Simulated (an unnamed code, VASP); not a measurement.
## Te2Au: VASP beside the unnamed code

The input INCAR:

```
PREC = Accurate
ENCUT = 520
EDIFF = 1E-6
ISMEAR = -1
SIGMA = 0.1
LREAL = F
LASPH = T
NELM = 150
ALGO = Normal
ISIF = 2
LWAVE = F
LCHARG = T
LNONCOLLINEAR = T
MAGMOM = 0 0 0 0 0 0 0 0 0
LORBIT = 11
LSORBIT = T
GGA_COMPAT = F
LORBMOM = T
LMAXMIX = 4
LVHAR = T
NBANDS = 36
```

KPOINTS

```
Automatic mesh
0
Gamma
  7 7 5
```

File POSCAR:

```
Te2Au
1.0
    3.5973500000     -2.2073000000      0.0000000000
    3.5973500000      2.2073000000      0.0000000000
   -0.0033630000      0.0000000000      5.0702990000
Te Au
2 1
Direct
    0.6893500000      0.6893500000      0.2883300000
    0.3106500000      0.3106500000      0.7116700000
    0.0000000000      0.0000000000      0.0000000000
```

Input for the unnamed code:

```yaml
crystal:
  lattice:
    - [3.59735, -2.2073, 0.0]
    - [3.59735, 2.2073, 0.0]
    - [-0.003363, 0.0, 5.070299]
  atoms:
    - { symbol: Te, position: [0.68935, 0.68935, 0.28833] }
    - { symbol: Te, position: [0.31065, 0.31065, 0.71167] }
    - { symbol: Au, position: [0.0, 0.0, 0.0] }
basis:
  ecutwfc: 470.0
kpoints:
  mp_grid:
    grid: [7, 7, 5]
hamiltonian:
  xc: lda
magnetization:
  noncollinear: true
  spin_orbit: true
scf:
  occupations:
    method: fermi_dirac
output:
  eigenvalues: true
```

Alike in both runs: task single point; functional LDA; k mesh 7 × 7 × 5; non-collinear spin, spin-orbit coupling.

```csv
,VASP,unnamed code
version,VASP 6.6.1,unnamed code
potentials or method,"VASP PAW LDA potentials, release 64 (Te, Au)","plane waves, PAW"
plane-wave cutoff (eV),520,470
occupations,"fermi-dirac, width 0.1 eV",fermi-dirac
valence electrons in the cell,23,51
```

```tsv
	VASP	unnamed code	unnamed code less VASP
gap on the k mesh at the Fermi level (eV)	none	none	-
net moment per atom (μB)	0.00	0.00	0.000
```

A gap of «none» marks a metal or a gap that the smearing closes. The two sets of potentials don't hold the same shells in valence.
